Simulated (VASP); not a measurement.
## A VASP study of BaSn5 (r2SCAN): structure first, properties next

Aim: relax BaSn5 with r2SCAN, compute its properties on that cell and hold them against experiment. The steps: full relaxation (r2SCAN), density, ELF and potential (r2SCAN), bands along the symmetry lines (r2SCAN), density of states (r2SCAN), zone-centre phonons (r2SCAN), bands along the symmetry lines (r2SCAN + SOC) and self-consistent run (r2SCAN), changed input. The start is a computed cell from the Materials Project.

Method: r2SCAN; plane waves and PAW (Ba_sv, Sn_d), in the first sound run; inputs show where later runs differ, in VASP 6.6.1.

The experiments to compare with:

For BaSn5, hexagonal (Sn self-flux grown single crystal, 300 K), “Nontrivial topological states in BaSn5 superconductor probed by de Haas-van Alphen quantum oscillations” (2022, arxiv:2202.12091) gives, by single-crystal X-ray diffraction: lattice constant a (a = b) 5.37 Å; lattice constant c 7.097 Å.

Most raw output is cut from this account.

## Step 1: The starting structure

Before any relaxation, the start is as follows. Symmetry: P6/mmm, No. 191, hexagonal system. Conventional cell: a = 5.387 Å, b = 5.387 Å, c = 7.313 Å, α = 90.00°, β = 90.00°, γ = 120.00°. Nearest to Ba lie 14 Sn at 3.66 to 3.79 Å. Nearest to Sn lie 7 Sn at 2.98 to 3.45 Å and 3 Ba at 3.79 Å. Sn has 12 Sn at 3.45 Å and 2 Ba at 3.66 Å nearest. Farther neighbours are not listed.

## Step 2: Full relaxation (r2SCAN)

Properties are meant for the cell that this level of theory prefers, so cell and atoms are relaxed first (ISIF = 3) until forces and stress are small; EDIFFG sets the threshold. r2SCAN adds the kinetic-energy density, costs more than a GGA and is run with LASPH.

INCAR reads:

```
SYSTEM = BaSn5
PREC = Accurate
ENCUT = 400
EDIFF = 1E-06
NELM = 100
ISMEAR = 1
SIGMA = 0.2
LREAL = .FALSE.
ALGO = Normal
METAGGA = R2SCAN
LASPH = .TRUE.
NBANDS = 49
LORBIT = 11
LWAVE = .FALSE.
LCHARG = .FALSE.
KPAR = 4
IBRION = 2
NSW = 60
ISIF = 3
EDIFFG = -0.01
```

POSCAR reads:

```
BaSn5
1.0
    5.3873463238      0.0000000000      0.0000000000
   -2.6936731619      4.6655787754      0.0000000000
    0.0000000000      0.0000000000      7.3130572600
Ba Sn
1 5
Direct
    0.0000000000      0.0000000000      0.5000000000
    0.6666666700      0.3333333300      0.7959949600
    0.0000000000      0.0000000000      0.0000000000
    0.6666666700      0.3333333300      0.2040050400
    0.3333333300      0.6666666700      0.2040050400
    0.3333333300      0.6666666700      0.7959949600
```

KPOINTS reads:

```
Automatic mesh
0
Gamma
6 6 4
0 0 0
```

Potentials, in the order of the species: Ba_sv and Sn_d (PBE family, release 64).

Run with:

```console
$ mpirun -np 4 vasp_std
```

Elapsed: 2.5 min, on 4 MPI ranks of Intel Xeon 6975P-C (Granite Rapids), shared host; peak memory 1.3 GiB.

The k-mesh is coarse for a metal. Harder data sets than Ba_sv exist (the GW ones), and pressures, volumes and forces can shift noticeably with them. The PAW data sets were made with PBE, which is usual practice but a small mismatch for other functionals. The run keeps the 24 symmetry operations of its start, so it cannot find a distortion of lower symmetry.

The steps of the relaxation:

```tsv
step	energy less that of the first step (eV)	largest force (eV/Å)	pressure (GPa)	volume (Å³)
1	0.0000	0.2082	-0.09	183.81
2	-0.0256	0.0028	0.09	183.31
3	-0.0256	0.0062	0.08	183.32
4	-0.0257	0.0085	-0.02	183.73
```

```tsv
conventional cell, symmetrised	before	after	change
a (Å)	5.387	5.427	+0.7 %
b (Å)	5.387	5.427	+0.7 %
c (Å)	7.313	7.204	-1.5 %
volume (Å³/atom)	30.64	30.62	-0.0 %
```

The atoms that moved most (Å, as changes of fractional coordinates times the final cell):

```tsv
atom	dx	dy	dz	length
Sn2	0.000	0.000	0.010	0.010
Sn4	0.000	0.000	-0.010	0.010
Sn6	0.000	0.000	0.010	0.010
Sn5	0.000	0.000	-0.010	0.010
```

Final coordinates:

```
Ba Sn
1.0
     5.42663    0.00000    0.00000
    -2.71331    4.69960    0.00000
     0.00000    0.00000    7.20431
Ba Sn
1 5
Cartesian
  0.0000 0.0000 3.6022
  2.7133 1.5665 5.7448
  0.0000 0.0000 0.0000
  2.7133 1.5665 1.4596
  0.0000 3.1331 1.4596
  0.0000 3.1331 5.7448
```

Numbers from this step:

```
electrons                       : 80
bands                           : 49
irreducible k-points            : 21
symmetry operations             : 24
free energy (TOTEN)             : -151.7355 eV
energy at zero smearing         : -151.7338 eV
Fermi energy                    : 6.476 eV
pressure                        : -0.01895 GPa
metallic                        : yes
SCF cycles over all ionic steps : 34
```

It ends with a largest force of 0.009 eV/Å and a pressure of -0.02 GPa.

## Step 3: Density, ELF and potential (r2SCAN)

The relaxed cell gets a fresh self-consistent run, on a basis set for its own volume, to fix the density and to check the remaining stress.

INCAR: that of step 2 with these lines changed.

```diff
@@ -14,7 +14,5 @@
 LWAVE = .FALSE.
-LCHARG = .FALSE.
-KPAR = 4
-IBRION = 2
-NSW = 60
-ISIF = 3
-EDIFFG = -0.01
+LCHARG = .TRUE.
+ISIF = 2
+LELF = .TRUE.
+LVHAR = .TRUE.
```

POSCAR reads:

```
BaSn5
1.0
    5.4266290551      0.0000000000      0.0000000000
   -2.7133145276      4.6995986187      0.0000000000
    0.0000000000      0.0000000000      7.2043089875
Ba Sn
1 5
Direct
    0.0000000000      0.0000000000      0.5000000000
    0.6666666700      0.3333333300      0.7974050852
    0.0000000000      0.0000000000      0.0000000000
    0.6666666700      0.3333333300      0.2025949148
    0.3333333300      0.6666666700      0.2025949148
    0.3333333300      0.6666666700      0.7974050852
```

KPOINTS is that of step 2.

Run with:

```console
$ mpirun -np 4 vasp_std
```

Run time: 57 s. Hardware: 4 MPI ranks; peak memory 0.73 GiB; 3.3 min of CPU time.

This step gave:

```yaml
scf_cycles: 14
bands: 52
free_energy_toten: -151.7356 eV
energy_at_zero_smearing: -151.7339 eV
pressure: -0.01964 GPa
```

Valence electrons inside each PAW sphere by angular momentum. Sphere charges, by row:

```tsv
atom	s (e)	p (e)	d (e)	tot (e)
Ba1	2.009	5.6	0.316	7.925
Sn2	1.199	1.088	9.964	12.25
Sn3	1.267	0.963	9.957	12.19
Sn4	1.199	1.088	9.964	12.25
Sn5	1.199	1.088	9.964	12.25
Sn6	1.199	1.088	9.964	12.25
```

Valence density in the ac plane at fractional y = 0.000, with atoms of Ba and Sn within 0.2 Å of it. It is the smooth field of the valence electrons, not physical close to the nuclei.

Ten steps, logarithmic in the rise over the least value, from '_' (0 e/Å³) to '@' (11 e/Å³), each cell a mean:
```
@@%%++::..__________....--**@@
##++--::................::==**
--::::....................::--
..............::..............
..________............______..
....______..........______....
==--::..________________..----
++++==::______________..--==++
==++++--..____________..==++==
::++++--..____________::==++==
++++==::______________..--++++
++==--..________________::--==
--::..______......______....::
....______..........________..
....____......::......____....
::::........................::
++==::..................::--==
%%##==::..__________....--++%%
@@%%++::..____________..--##@@
```
Columns run along a (5.4 Å), rows up along c (7.2 Å). Atoms in or near the plane, at fractional coordinates: Ba at (0.00, 0.50), Sn at (0.00, 0.00).

ELF in the ac plane at fractional y = 0.000, with atoms of Ba and Sn within 0.2 Å of it. It is the smooth field of the valence electrons, not physical close to the nuclei.

Ten even steps from '_' (0.04) to '@' (0.88), each cell a mean:
```
....==--::......__....--==--..
--====--::..::::::..::--====--
++++====::::--------::--====++
++++==--::--==++++==--::--==++
........::==++++++==--::......
--::____..--==++++==::____..::
%%%%==..__::--====--..__::**%%
@@@@@@==____..::::..__..##@@@@
**%%@@##..____________==@@@@##
==%%@@%%::____________==@@@@**
%%@@@@**..____....____--%%@@@@
@@@@##::__..::----::____++%%@@
**==::____::==++==--..____--++
..______::==++++++==--..____..
----::::::==++++++==--::::----
++++==--::--======------==++++
==++====::::::----::::--====++
..--==--::............--====::
--..==--::..________..--==::..
```
Columns run along a (5.4 Å), rows up along c (7.2 Å). Atoms in or near the plane, at fractional coordinates: Ba at (0.00, 0.50), Sn at (0.00, 0.00).

Electrostatic potential energy in the ac plane at fractional y = 0.000, with atoms of Ba and Sn within 0.2 Å of it. With pseudopotentials it is smooth inside the atoms' cores, unlike the true potential.

Ten even steps from '_' (-69 eV) to '@' (3 eV), each cell a mean:
```
____==%%@@@@@@@@@@@@@@@@##::__
..==##@@@@@@@@@@@@@@@@@@%%**::
##%%@@@@@@@@@@@@@@@@@@@@@@@@%%
@@@@@@@@@@@@@@@@@@@@@@@@@@@@@@
@@@@@@@@@@@@@@@@@@@@@@@@@@@@@@
@@@@@@@@@@@@@@@@@@@@@@@@@@@@@@
%%%%%%@@@@@@@@@@@@@@@@@@@@%%%%
**##%%%%@@@@@@@@@@@@@@@@%%##**
++**##%%@@@@@@@@@@@@@@%%%%**++
==++##%%@@@@@@@@@@@@@@%%##**++
++**##%%@@@@@@@@@@@@@@@@%%##**
####%%@@@@@@@@@@@@@@@@@@%%%%##
%%%%@@@@@@@@@@@@@@@@@@@@@@%%%%
@@@@@@@@@@@@@@@@@@@@@@@@@@@@@@
@@@@@@@@@@@@@@@@@@@@@@@@@@@@@@
@@@@@@@@@@@@@@@@@@@@@@@@@@@@@@
==**%%@@@@@@@@@@@@@@@@@@@@%%++
__..**@@@@@@@@@@@@@@@@@@%%--__
____==%%@@@@@@@@@@@@@@@@##..__
```
Columns run along a (5.4 Å; values clipped at the 3rd and 97th percentile), rows up along c (7.2 Å). Atoms in or near the plane, at fractional coordinates: Ba at (0.00, 0.50), Sn at (0.00, 0.00).

In this run the pressure is -0.02 GPa, small enough to go on.

## Step 4: Bands along the symmetry lines (r2SCAN)

The mesh alone shows little of the dispersion and can miss band extrema, so KPOINTS_OPT adds a path through the symmetry points after the self-consistent cycle.

INCAR reads:

```
SYSTEM = BaSn5
PREC = Accurate
ENCUT = 400
EDIFF = 1E-06
NELM = 100
ISMEAR = 1
SIGMA = 0.2
LREAL = .FALSE.
ALGO = Normal
METAGGA = R2SCAN
LASPH = .TRUE.
NBANDS = 59
LORBIT = 11
LWAVE = .FALSE.
LCHARG = .FALSE.
KPAR = 4
```

POSCAR is that of step 3.

KPOINTS is that of step 3.

KPOINTS_OPT reads:

```
Line mode
16
Line-mode
Reciprocal
  0.00000000   0.00000000   0.00000000 GAMMA
  0.50000000   0.00000000   0.00000000 M

  0.50000000   0.00000000   0.00000000 M
  0.33333333   0.33333333   0.00000000 K

  0.33333333   0.33333333   0.00000000 K
  0.00000000   0.00000000   0.00000000 GAMMA

  0.00000000   0.00000000   0.00000000 GAMMA
  0.00000000   0.00000000   0.50000000 A

  0.00000000   0.00000000   0.50000000 A
  0.50000000   0.00000000   0.50000000 L

  0.50000000   0.00000000   0.50000000 L
  0.33333333   0.33333333   0.50000000 H

  0.33333333   0.33333333   0.50000000 H
  0.00000000   0.00000000   0.50000000 A

  0.50000000   0.00000000   0.50000000 L
  0.50000000   0.00000000   0.00000000 M

  0.33333333   0.33333333   0.00000000 K
  0.33333333   0.33333333   0.50000000 H
```

Run with:

```console
$ mpirun -np 4 vasp_std
```

Run time: 4.7 min. Hardware: 4 MPI ranks; peak memory 1.4 GiB.

Spin-orbit coupling is off here; with elements this heavy it splits and shifts levels by tenths of an eV or more.

Numbers from this step:

| Quantity | Value |
| --- | --- |
| bands | 59 |
| pressure | -0.01652 GPa |

The electronic bands at the labelled points (eV, zero at the Fermi level; # counts the bands kept):

```tsv
point	#8	#9	#10	#11	#12	#13	#14	#15
Γ	-2.76	-1.78	-1.78	-0.81	-0.81	0.08	0.62	0.68
0.47 of the way	-1.60	-1.58	-0.95	-0.88	-0.31	1.00	1.20	2.14
M	-2.22	-2.08	-1.15	0.62	1.90	2.13	2.32	3.05
0.53 of the way	-2.74	-2.04	-0.34	0.16	0.65	2.85	3.00	3.06
K	-2.52	-1.71	-0.49	-0.49	1.85	1.85	2.24	2.97
0.47 of the way	-2.26	-2.24	-1.46	0.17	0.70	1.43	1.56	2.47
Γ	-2.76	-1.78	-1.78	-0.81	-0.81	0.08	0.62	0.68
0.53 of the way	-2.61	-1.92	-1.92	-1.21	-1.21	-0.52	0.89	1.24
A	-2.02	-2.02	-1.75	-1.55	-1.55	-1.49	1.22	1.70
0.53 of the way	-1.74	-1.72	-1.24	-0.07	0.33	0.65	1.38	1.64
L	-1.90	-1.85	-0.50	1.14	1.44	1.47	1.73	2.33
0.47 of the way	-1.77	-0.75	-0.63	0.40	0.80	1.02	1.76	1.90
H	-1.30	-1.26	-0.60	-0.60	0.80	0.80	0.81	2.62
0.53 of the way	-2.39	-1.84	-0.97	0.18	0.35	0.79	1.23	1.33
A	-2.02	-2.02	-1.75	-1.55	-1.55	-1.49	1.22	1.70
jump to L	-1.90	-1.85	-0.50	1.14	1.44	1.47	1.73	2.33
0.53 of the way	-1.98	-1.81	-1.44	0.93	1.75	2.23	2.29	2.47
M	-2.22	-2.08	-1.15	0.62	1.90	2.13	2.32	3.05
jump to K	-2.52	-1.71	-0.49	-0.49	1.85	1.85	2.24	2.97
0.47 of the way	-2.07	-1.50	-0.56	-0.56	1.44	1.78	1.78	2.59
H	-1.30	-1.26	-0.60	-0.60	0.80	0.80	0.81	2.62
```

Of the projections kept (Ba, Sn), the largest for each band there; the rest of the weight can lie on other orbitals:

```tsv
point	#8	#9	#10	#11	#12	#13	#14	#15
Γ	Sn 0.95	Sn 0.98	Sn 0.98	Sn 1.00	Sn 1.00	Sn 1.00	Sn 0.98	Sn 0.57
M	Sn 0.90	Sn 0.89	Sn 0.94	Sn 0.91	Sn 0.99	Sn 0.98	Sn 0.54	Sn 0.54
K	Sn 0.92	Sn 0.97	Sn 0.98	Sn 0.98	Sn 0.75	Sn 0.75	Sn 0.99	Sn 0.58
Γ	Sn 0.95	Sn 0.98	Sn 0.98	Sn 1.00	Sn 1.00	Sn 1.00	Sn 0.98	Sn 0.57
A	Sn 0.93	Sn 0.93	Sn 0.96	Sn 0.88	Sn 0.88	Sn 0.75	Sn 0.84	Sn 1.00
L	Sn 0.92	Sn 0.96	Sn 0.98	Sn 0.94	Sn 0.72	Sn 1.00	Sn 0.93	Sn 0.57
```

There is no gap at this level.

## Step 5: Density of states (r2SCAN)

A density of states needs more k-points than a total energy; ISMEAR = -5 takes tetrahedra, and LORBIT projects the states on the PAW spheres. The mesh is finer than in the run before.

INCAR: that of step 4 with these lines changed.

```diff
@@ -5,3 +5,3 @@
 NELM = 100
-ISMEAR = 1
+ISMEAR = -5
 SIGMA = 0.2
@@ -16 +16,2 @@
 KPAR = 4
+NEDOS = 2001
```

POSCAR is that of step 4.

KPOINTS reads:

```
Automatic mesh
0
Gamma
9 9 6
0 0 0
```

Run with:

```console
$ mpirun -np 4 vasp_std
```

It took 1.9 min on 4 MPI ranks; peak memory 1.7 GiB; 6.9 min of CPU time.

On this mesh force components of up to 0.12 eV/Å appear, so the relaxed positions are not converged with the sampling. With tetrahedra the forces and stress of a metal are not exact derivatives of the energy.

This step gave:

```
SCF cycles             : 13
irreducible k-points   : 48
free energy (TOTEN)    : -151.7623 eV
Fermi energy           : 6.564 eV
pressure               : -0.05725 GPa
DOS at the Fermi level : 2.314 states/eV/cell
```

The density of states has structure finer than the step of the table below, so its rows give means over 0.5 eV, whole bins alone (the curve runs from -12.0 to 3.67 eV). Peaks (eV: height): total -1.77: 6.05, 2.01: 4.83, 2.62: 6.20, 3.41: 5.86; Sn p -2.83: 1.81, -1.77: 2.39, -0.81: 1.76, 2.62: 1.47; Sn s -9.68: 0.858, -8.10: 1.39, -7.48: 2.19, -6.43: 1.71; Ba d 2.80: 1.12, 3.24: 1.24; Sn d -1.77: 0.132, -0.81: 0.126, 2.01: 0.219, 3.41: 0.322.

States under -12.0 eV and over 3.7 eV are left out. Density of states against energy, zero at the Fermi level; means over each step; values in states/eV/cell:

```tsv
energy (eV)	total	Sn p	Sn s	Ba d	Sn d	Ba s
-11.5	7.5e-4	1.1e-5	4.0e-4	0	0	2.0e-6
-11.0	0.574	0.0142	0.298	1.8e-4	2.7e-4	0.00113
-10.5	1.04	0.0392	0.533	6.1e-4	0.00150	0.00139
-10.0	1.13	0.0603	0.577	0.00117	0.00289	9.6e-4
-9.5	1.13	0.0735	0.574	0.00173	0.00405	4.5e-4
-9.0	0.516	0.0396	0.257	8.7e-4	0.00303	5.5e-4
-8.5	1.73	0.119	0.875	0.00251	0.0129	0.00385
-8.0	1.97	0.113	1.03	0.00397	0.0183	0.00398
-7.5	2.79	0.171	1.48	0.00974	0.0304	0.00259
-7.0	1.98	0.124	1.09	0.00839	0.0254	6.9e-4
-6.5	2.49	0.143	1.42	0.0121	0.0329	0.00142
-6.0	2.34	0.156	1.34	0.0123	0.0236	0.00144
-5.5	0.938	0.0795	0.519	0.00596	0.00755	4.6e-4
-5.0	0.523	0.0529	0.281	0.00400	0.00403	1.4e-4
-4.5	0.409	0.0501	0.212	0.00308	0.00239	9.6e-5
-4.0	1.43	0.496	0.197	0.0108	0.0126	0.00358
-3.5	2.67	0.994	0.211	0.0224	0.0278	0.0168
-3.0	2.78	1.08	0.135	0.0258	0.0389	0.0123
-2.5	3.31	1.29	0.188	0.0562	0.0523	0.00974
-2.0	4.11	1.63	0.182	0.111	0.0791	0.00599
-1.5	2.64	1.04	0.0922	0.0933	0.0625	0.00259
-1.0	3.73	1.43	0.257	0.117	0.0971	0.00685
-0.5	2.42	0.900	0.210	0.0807	0.0729	0.00350
0.0	2.44	0.916	0.191	0.0835	0.0787	0.00622
0.5	2.70	0.991	0.233	0.0943	0.0971	0.00989
1.0	2.89	0.968	0.209	0.149	0.126	0.0176
1.5	3.10	0.970	0.199	0.223	0.148	0.0211
2.0	4.25	1.25	0.306	0.414	0.194	0.0258
2.5	5.03	1.26	0.302	0.804	0.212	0.0266
3.0	5.05	1.14	0.178	1.08	0.246	0.0188
```

Force by atom:

```tsv
atom	x (eV/Å)	y (eV/Å)	z (eV/Å)	size
Ba1	0.000	0.000	0.000	0.000
Sn2	0.000	0.000	-0.122	0.122
Sn3	0.000	0.000	0.000	0.000
Sn4	0.000	0.000	0.122	0.122
Sn5	0.000	0.000	0.122	0.122
Sn6	0.000	0.000	-0.122	0.122
```

The finer mesh and the other smearing move the Fermi level by +0.09 eV from the 6×6×4 run, one measure of the sampling error in the zero of the bands above. Of the states within 0.3 eV of the Fermi level, the largest shares in the PAW spheres are Sn p 38 % and Sn s 8 %. The rest lies in smaller channels or between the spheres.

## Step 6: Zone-centre phonons (r2SCAN)

Zone-centre modes test whether the atoms sit at a minimum within this cell. IBRION = 6 takes the force constants from differences of forces between displaced cells, so the forces must be tight.

INCAR reads:

```
SYSTEM = BaSn5
PREC = Accurate
ENCUT = 400
EDIFF = 1E-08
NELM = 100
ISMEAR = 1
SIGMA = 0.2
LREAL = .FALSE.
ALGO = Normal
METAGGA = R2SCAN
LASPH = .TRUE.
NBANDS = 49
LORBIT = 11
LWAVE = .FALSE.
LCHARG = .FALSE.
KPAR = 4
IBRION = 6
NFREE = 2
POTIM = 0.015
ISIF = 2
NSW = 1
```

POSCAR is that of step 5.

KPOINTS reads:

```
Automatic mesh
0
Gamma
7 7 4
0 0 0
```

Run with:

```console
$ mpirun -np 4 vasp_std
```

Elapsed: 18 min, on 4 MPI ranks; peak memory 3.5 GiB; 64 min of CPU time.

The last energy, forces, stress and levels in OUTCAR belong to the last displaced cell, not to the cell of POSCAR.

This step gave:

```
bands                     : 49
irreducible k-points      : 24
pressure of the cell      : 0.06793 GPa
largest force of the cell : 0.2685 eV/Å
```

Modes at Γ, with each element's share of the kinetic energy:

```tsv
mode	frequency (cm⁻¹)	symmetry	Ba %	Sn %
1	-1.4	acoustic	17	83
2	-1.4	acoustic	17	83
3	-0.7	acoustic	19	81
4	45.7	Bg	0	100
5	50.4	E1g	0	100
6	50.4	E1g	0	100
7	54.9	E1u	54	46
8	54.9	E1u	54	46
9	75.9	A2u	20	80
10	77.9	E1u	29	71
11	77.9	E1u	29	71
12	103.0	E2u	0	100
13	103.0	E2u	0	100
14	121.0	A2u	61	39
15	123.9	E2g	0	100
16	123.9	E2g	0	100
17	134.8	Bu	0	100
18	155.6	A1g	0	100
```

Displacements in mode 4 (45.7 cm⁻¹), the largest set to 1:
```
Ba1  0.00  0.00  0.00
Sn2  0.00  0.00 -1.00
Sn3  0.00  0.00  0.00
Sn4  0.00  0.00 -1.00
Sn5  0.00  0.00  1.00
Sn6  0.00  0.00  1.00
```

Displacements in mode 7 (54.9 cm⁻¹), the largest set to 1:
```
Ba1 -1.00 -0.33  0.00
Sn2  0.02  0.01  0.00
Sn3  1.00  0.32  0.00
Sn4  0.02  0.01  0.00
Sn5  0.02  0.01  0.00
Sn6  0.02  0.01  0.00
```

The three acoustic modes lie within 1.4 cm⁻¹ of zero, and all others are real. By the characters of their eigenvectors the optical modes sort into (cm⁻¹) Raman active: E1g 50, E2g 124, A1g 156; infrared active: E1u 55, A2u 76, E1u 78, A2u 121; silent: Bg 46, E2u 103, Bu 135. B labels carry no number here, since it depends on the setting of the axes. With a centre of inversion no mode is active in both.

(Part 1 of 2 ends here.)

[Lines on the potential files, build, host, timing and source positions are cut from VASP's logs without a mark.]

[Logs are printed without paths, hosts, clocks, repeated set-up lines and the standing remarks that a program may print on its own settings, such as how far it seeks lower states.]

[Hosts, paths, dates, database ids (printed as entryN), source tags and the programs' standing remarks are cut or masked in the printed files.]

[A measured line is paired with the nearest computed mode of its activity, which favours agreement.]

[In band tables of VASP the shares of atoms and orbitals are scaled to a sum of 1 inside the atoms' spheres.]
